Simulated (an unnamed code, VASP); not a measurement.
**Cross-check of AlCo between VASP and the unnamed code**

Wanted: the spread between two codes on one cell, functional and k mesh. The cell is taken from a series of runs on this material, whose earlier steps may have relaxed, scaled, displaced or heated it; both programs get it as it stands.

Method: plane waves, with VASP 6.6.1 beside it; LDA, in the unnamed code.

**1. The structure**

The structure is orthorhombic, space group Cmmm (No. 65). Conventional cell: a = 3.871 Å, b = 3.951 Å, c = 2.823 Å, α = 90.00°, β = 90.00°, γ = 90.00°. Nearest to Al lie 8 Co at 2.40 to 2.43 Å. Co has 8 Al at 2.40 to 2.43 Å nearest. Farther neighbours are not listed.

Coordinates:

```cif
data_structure
_symmetry_space_group_name_H-M 'P 1'
_symmetry_Int_Tables_number 1
_cell_length_a 2.7658
_cell_length_b 2.7658
_cell_length_c 2.8228
_cell_angle_alpha 90.000
_cell_angle_beta 90.000
_cell_angle_gamma 91.170
_cell_volume 21.59
loop_
_atom_site_label
_atom_site_type_symbol
_atom_site_fract_x
_atom_site_fract_y
_atom_site_fract_z
_atom_site_occupancy
Al1 Al 0.00000 0.00000 0.00000 1
Co2 Co 0.50000 0.50000 0.50000 1
```

**2. VASP: zone-centre phonons, LDA**

Second derivatives magnify differences that forces hide, and they need a tight electronic threshold.

Lines of VASP's logs that name or quote its potential files are left out.

INCAR reads:

```
SYSTEM = AlCo
PREC = Accurate
ENCUT = 600
EDIFF = 1E-08
NELM = 120
ISMEAR = 1
SIGMA = 0.2
LREAL = .FALSE.
ALGO = Normal
GGA = PW92
NBANDS = 12
LASPH = .TRUE.
LORBIT = 11
LWAVE = .FALSE.
LCHARG = .FALSE.
ISIF = 2
IBRION = 8
GGA_COMPAT = .FALSE.
KPAR = 2
```

POSCAR reads:

```
AlCo
1.0
    2.7657048441     -0.0282373170      0.0000000000
   -0.0282373170      2.7657048441      0.0000000000
    0.0000000000      0.0000000000      2.8228245306
Al Co
1 1
Direct
    0.0000000000      0.0000000000      0.0000000000
    0.5000000000      0.5000000000      0.5000000000
```

KPOINTS reads:

```
Automatic mesh
0
Gamma
16 16 16
0 0 0
```

PAW data sets: Al and Co (LDA family, release 64).

Started as:

```console
> mpirun -np 2 vasp_std
```

Numbers of over 12 decimals in the logs are rounded to 6 here.

What it wrote:

```text
[banner, memory and clock lines left out]
running    2 mpi-ranks, on    1 nodes
 distrk:  each k-point on    1 cores,    2 groups
 distr:  one band on    1 cores,    1 groups

 POSCAR found type information on POSCAR AlCo
 POSCAR found :  2 types and       2 ions
|                                                                             |
|               ----> ADVICE to this user running VASP <----                  |
|                                                                             |
|     You enforced a specific xc type in the INCAR file but a different       |
|     [... a line on the potential file left out ...]
|     I HOPE YOU KNOW WHAT YOU ARE DOING!                                     |
|                                                                             |

 LDA part: xc-table for (Slater(with rela. corr.)+PW92), standard interpolation
 POSCAR, INCAR and KPOINTS ok, starting setup
 FFT: planning ... GRIDC
 FFT: planning ... GRID_SOFT
 FFT: planning ... GRID
 WAVECAR not read
 entering main loop
       N       E                     dE             d eps       ncg     rms          rms(c)
DAV:   1     0.395124988875E+02    0.39512E+02   -0.59584E+03 15984   0.122E+03
DAV:   2    -0.135257825319E+02   -0.53038E+02   -0.48689E+02 16224   0.194E+02
DAV:   3    -0.153126794410E+02   -0.17869E+01   -0.17709E+01 19036   0.420E+01
DAV:   4    -0.153391835902E+02   -0.26504E-01   -0.26495E-01 17668   0.457E+00
DAV:   5    -0.153399785282E+02   -0.79494E-03   -0.79491E-03 19352   0.873E-01    0.128E+01
DAV:   6    -0.174709406949E+02   -0.21310E+01   -0.54377E+01 17692   0.104E+02    0.160E+01
DAV:   7    -0.137485080111E+02    0.37224E+01   -0.25593E+01 17716   0.668E+01    0.202E+00
DAV:   8    -0.137060926491E+02    0.42415E-01   -0.18506E-01 17296   0.355E+00    0.111E+00
DAV:   9    -0.136918180850E+02    0.14275E-01   -0.20515E-02 21836   0.184E+00    0.289E-01
DAV:  10    -0.136913389530E+02    0.47913E-03   -0.37887E-04 17984   0.162E-01    0.138E-01
DAV:  11    -0.136913229851E+02    0.15968E-04   -0.15268E-05 19952   0.352E-02    0.933E-03
DAV:  12    -0.136913219880E+02    0.99711E-06   -0.15289E-06 20352   0.129E-02    0.670E-03
DAV:  13    -0.136913219506E+02    0.37463E-07   -0.11307E-07 18264   0.336E-03    0.181E-03
DAV:  14    -0.136913219487E+02    0.18393E-08   -0.58290E-09 10736   0.106E-03
   1 F= -.13691322E+02 E0= -.13691599E+02  d E =0.831006E-03
 Linear response reoptimize wavefunctions to high precision
DAV:   1    -0.136913219485E+02    0.17963E-09   -0.11184E-09 12212   0.312E-04
DAV:   2    -0.136913219486E+02   -0.98908E-11   -0.15462E-10  9072   0.158E-04
 Linear response DOF=           4
 Linear response progress:
  Degree of freedom:   1/  4
       N       E                     dE             d eps       ncg     rms          rms(c)
RMM:   1    -0.599742878703E-02   -0.59974E-02    0.45985E-04 62117   0.641E-01
RMM:   2    -0.565597856804E-02    0.34145E-03   -0.67250E-05 41199   0.228E-01    0.612E-02
RMM:   3    -0.563778343379E-02    0.18195E-04   -0.11462E-04 45573   0.851E-02    0.301E-02
RMM:   4    -0.570992997183E-02   -0.72147E-04   -0.46299E-05 45397   0.510E-02    0.577E-03
RMM:   5    -0.571522068940E-02   -0.52907E-05   -0.35396E-06 47021   0.127E-02    0.221E-03
RMM:   6    -0.571624833703E-02   -0.10276E-05   -0.16641E-07 48064   0.276E-03    0.636E-04
RMM:   7    -0.571635158204E-02   -0.10325E-06   -0.14277E-08 45879   0.111E-03    0.551E-04
RMM:   8    -0.571647537311E-02   -0.12379E-06   -0.15724E-09 46245   0.486E-04    0.292E-04
RMM:   9    -0.571657539210E-02   -0.10002E-06   -0.94770E-10 50852   0.169E-04    0.241E-05
RMM:  10    -0.571656995208E-02    0.54400E-08    0.19664E-11 50315   0.490E-05    0.322E-05
 first order change of Fermi-energy   0.11443E-04
 force on displaced ion       1 direction 1 :  -8.474  -0.728   0.000
 Linear response progress:
  Degree of freedom:   2/  4
       N       E                     dE             d eps       ncg     rms          rms(c)
RMM:   1    -0.637056964727E-02   -0.63706E-02    0.22887E-03 34765   0.680E-01
RMM:   2    -0.603518911992E-02    0.33538E-03   -0.41825E-05 22940   0.252E-01    0.654E-02
RMM:   3    -0.600964122639E-02    0.25548E-04   -0.15106E-04 25502   0.964E-02    0.313E-02
RMM:   4    -0.608513689490E-02   -0.75496E-04   -0.52969E-05 25439   0.546E-02    0.621E-03
RMM:   5    -0.609096354950E-02   -0.58267E-05   -0.37579E-06 26224   0.136E-02    0.248E-03
RMM:   6    -0.609203506298E-02   -0.10715E-05   -0.21447E-07 24081   0.465E-03    0.145E-03
RMM:   7    -0.609218242604E-02   -0.14736E-06   -0.35828E-08 23536   0.264E-03    0.565E-04
RMM:   8    -0.609221591332E-02   -0.33487E-07   -0.80640E-09 28124   0.748E-04    0.302E-04
RMM:   9    -0.609239054381E-02   -0.17463E-06   -0.68321E-10 28668   0.194E-04    0.192E-05
RMM:  10    -0.609237436504E-02    0.16179E-07   -0.17857E-10 28527   0.468E-05    0.208E-05
RMM:  11    -0.609238096486E-02   -0.65998E-08   -0.61876E-11 28203   0.162E-05    0.386E-06
 first order change of Fermi-energy  -0.52620E-04
 force on displaced ion       1 direction 3 :   0.000   0.000  -8.585
 Linear response progress:
  Degree of freedom:   3/  4
       N       E                     dE             d eps       ncg     rms          rms(c)
RMM:   1    -0.169298187040E+00   -0.16930E+00   -0.10409E-01 41731   0.263E+00
RMM:   2    -0.169116623126E+00    0.18156E-03   -0.28843E-03 42283   0.562E-01    0.165E-01
RMM:   3    -0.169046464651E+00    0.70158E-04   -0.20085E-04 44547   0.118E-01    0.986E-02
RMM:   4    -0.169396513675E+00   -0.35005E-03   -0.20245E-04 47456   0.106E-01    0.689E-03
RMM:   5    -0.169370508050E+00    0.26006E-04   -0.54525E-06 49041   0.236E-02    0.488E-03
RMM:   6    -0.169360896391E+00    0.96117E-05   -0.36547E-07 44315   0.709E-03    0.368E-03
RMM:   7    -0.169339481755E+00    0.21415E-04   -0.92959E-08 42106   0.416E-03    0.236E-04
RMM:   8    -0.169336884034E+00    0.25977E-05   -0.24120E-08 51553   0.114E-03    0.727E-05
RMM:   9    -0.169336973107E+00   -0.89073E-07   -0.42752E-09 51673   0.303E-04    0.300E-05
RMM:  10    -0.169337019920E+00   -0.46812E-07   -0.30038E-09 53211   0.983E-05    0.141E-05
RMM:  11    -0.169337035625E+00   -0.15705E-07   -0.10490E-09 52438   0.494E-05    0.242E-06
RMM:  12    -0.169337034186E+00    0.14384E-08   -0.11429E-09 52960   0.302E-05    0.824E-07
 first order change of Fermi-energy   0.91777E-03
 force on displaced ion       2 direction 1 :  -8.479  -0.727   0.000
 Linear response progress:
  Degree of freedom:   4/  4
       N       E                     dE             d eps       ncg     rms          rms(c)
RMM:   1    -0.170254885919E+00   -0.17025E+00   -0.10593E-01 23458   0.262E+00
RMM:   2    -0.169841544696E+00    0.41334E-03   -0.28746E-03 23616   0.566E-01    0.165E-01
RMM:   3    -0.169806512529E+00    0.35032E-04   -0.20669E-04 24903   0.117E-01    0.978E-02
RMM:   4    -0.170187684291E+00   -0.38117E-03   -0.18211E-04 26575   0.100E-01    0.782E-03
RMM:   5    -0.170166990781E+00    0.20694E-04   -0.61108E-06 27123   0.258E-02    0.650E-03
RMM:   6    -0.170159738538E+00    0.72522E-05   -0.76817E-07 23737   0.110E-02    0.358E-03
RMM:   7    -0.170137587164E+00    0.22151E-04   -0.18704E-07 27700   0.355E-03    0.409E-04
RMM:   8    -0.170134911082E+00    0.26761E-05   -0.82764E-09 28477   0.944E-04    0.121E-04
RMM:   9    -0.170134473447E+00    0.43763E-06   -0.37024E-09 28954   0.270E-04    0.332E-05
RMM:  10    -0.170134414825E+00    0.58622E-07   -0.12722E-09 28590   0.975E-05    0.167E-05
RMM:  11    -0.170134407889E+00    0.69363E-08   -0.14120E-09 27001   0.551E-05    0.137E-06
 first order change of Fermi-energy   0.36190E-02
 force on displaced ion       2 direction 3 :  -0.000   0.000  -8.579
 Linear response finished
```

OUTCAR, selected parts (step 2):

```text
ion  position               nearest neighbor table
   1  0.000  0.000  0.000-   2 2.40   2 2.40   2 2.40   2 2.40   2 2.43   2 2.43   2 2.43   2 2.43

  LATTYP: Found a base centered orthorhombic cell.
 ALAT       =     3.8713637034
 B/A-ratio  =     1.0206302480
 C/A-ratio  =     0.7291550851

 Subroutine GETGRP returns: Found  8 space group operations
 (whereof  8 operations were pure point group operations)

The static configuration has the point symmetry D_2h.

 Found    657 irreducible k-points:

   k-points           NKPTS =    657   k-points in BZ     NKDIM =    657   number of bands    NBANDS=     12

   dimension x,y,z NGX =    24 NGY =   24 NGZ =   24
   dimension x,y,z NGXF=    48 NGYF=   48 NGZF=   48

   ENCUT  =  600.0 eV  44.10 Ry    6.64 a.u.   5.52  5.52  5.64*2*pi/ulx,y,z

   NELECT =      12.0000    total number of electrons

 k-points in reciprocal lattice and weights: Automatic mesh
   0.00000000  0.00000000  0.00000000       0.000
   0.06250000  0.00000000  0.00000000       0.001
   0.12500000  0.00000000  0.00000000       0.001
   0.18750000 -0.00000000  0.00000000       0.001
   0.25000000  0.00000000  0.00000000       0.001
   0.31250000 -0.00000000  0.00000000       0.001
   0.37500000 -0.00000000  0.00000000       0.001
   0.43750000 -0.00000000  0.00000000       0.001
   0.50000000  0.00000000  0.00000000       0.000
[...]
-0.43750000  0.43750000  0.50000000       0.000
   0.50000000  0.50000000  0.50000000       0.000

 average (electrostatic) potential at core
       1 -66.4912       2 -76.8433

  Total        0.4594486      0.4594486      0.0255122      0.4367733      0.0000000      0.0000000
  in kB       34.0955136     34.0955136      1.8932531     32.4127903      0.0000000      0.0000000
  external PRESSURE =      23.3614267 kB  Pullay stress =       0.0000000 kB

  energy-cutoff  :      600.00
  volume of cell :       21.59
      direct lattice vectors                 reciprocal lattice vectors
     2.765704844 -0.028237317  0.000000000     0.361609176  0.003691960  0.000000000
    -0.028237317  2.765704844  0.000000000     0.003691960  0.361609176  0.000000000
     0.000000000  0.000000000  2.822824531     0.000000000  0.000000000  0.354255105

 POSITION                                       TOTAL-FORCE (eV/Angst)
 -----------------------------------------------------------------------------------
      0.00000      0.00000      0.00000         0.000000      0.000000      0.000000
      1.36873      1.36873      1.41141        -0.000000      0.000000      0.000000
 -----------------------------------------------------------------------------------
    total drift:                                0.000000     -0.000000     -0.000000

 Eigenvectors and eigenvalues of the dynamical matrix
 ----------------------------------------------------

   1 f  =   11.024036 THz    69.266062 2PiTHz  367.722264 cm-1    45.591730 meV
             X         Y         Z           dx          dy          dz
      0.000000  0.000000  0.000000     0.585609    0.585609    0.000000
      1.368734  1.368734  1.411412    -0.396311   -0.396311    0.000000

   2 f  =   10.646405 THz    66.893333 2PiTHz  355.125833 cm-1    44.029972 meV
             X         Y         Z           dx          dy          dz
      0.000000  0.000000  0.000000     0.000000    0.000000    0.828309
      1.368734  1.368734  1.411412     0.000000    0.000000   -0.560271

   3 f  =   10.114762 THz    63.552924 2PiTHz  337.392143 cm-1    41.831276 meV
             X         Y         Z           dx          dy          dz
      0.000000  0.000000  0.000000     0.585561   -0.585561   -0.000000
      1.368734  1.368734  1.411412    -0.396382    0.396382   -0.000000

   4 f/i=    0.000927 THz     0.005825 2PiTHz    0.030922 cm-1     0.003834 meV
             X         Y         Z           dx          dy          dz
      0.000000  0.000000  0.000000    -0.396311   -0.396311   -0.000000
      1.368734  1.368734  1.411412    -0.585609   -0.585609   -0.000000

   5 f/i=    0.001635 THz     0.010272 2PiTHz    0.054535 cm-1     0.006761 meV
             X         Y         Z           dx          dy          dz
      0.000000  0.000000  0.000000    -0.000000    0.000000    0.560271
      1.368734  1.368734  1.411412    -0.000000    0.000000    0.828309

   6 f/i=    0.002070 THz     0.013009 2PiTHz    0.069062 cm-1     0.008563 meV
             X         Y         Z           dx          dy          dz
      0.000000  0.000000  0.000000     0.396382   -0.396382    0.000000
      1.368734  1.368734  1.411412     0.585561   -0.585561    0.000000

 ELASTIC MODULI CONTR FROM IONIC RELAXATION (kBar)
 Direction    XX          YY          ZZ          XY          YZ          ZX
 --------------------------------------------------------------------------------
 XX           0.0000      0.0000      0.0000      0.0000      0.0000      0.0000
 YY           0.0000      0.0000      0.0000      0.0000      0.0000      0.0000
 ZZ           0.0000      0.0000      0.0000      0.0000      0.0000      0.0000
 XY           0.0000      0.0000      0.0000      0.0000      0.0000      0.0000
 YZ           0.0000      0.0000      0.0000      0.0000      0.0000      0.0000
 ZX           0.0000      0.0000      0.0000      0.0000      0.0000      0.0000
 --------------------------------------------------------------------------------
```

This run has no spin polarisation, so a moment on Co, if there is one, isn't seen.

(Continued in part 2 of 2.)

[Lines on the potential files, build, host, timing and source positions are cut from VASP's logs without a mark.]

[Logs are printed without paths, hosts, clocks, repeated set-up lines and the standing remarks that a program may print on its own settings, such as how far it seeks lower states.]

[Hosts, paths, dates, database ids (printed as entryN), source tags and the programs' standing remarks are cut or masked in the printed files.]

[VASP runs that did not converge can be left out without a line of their own.]
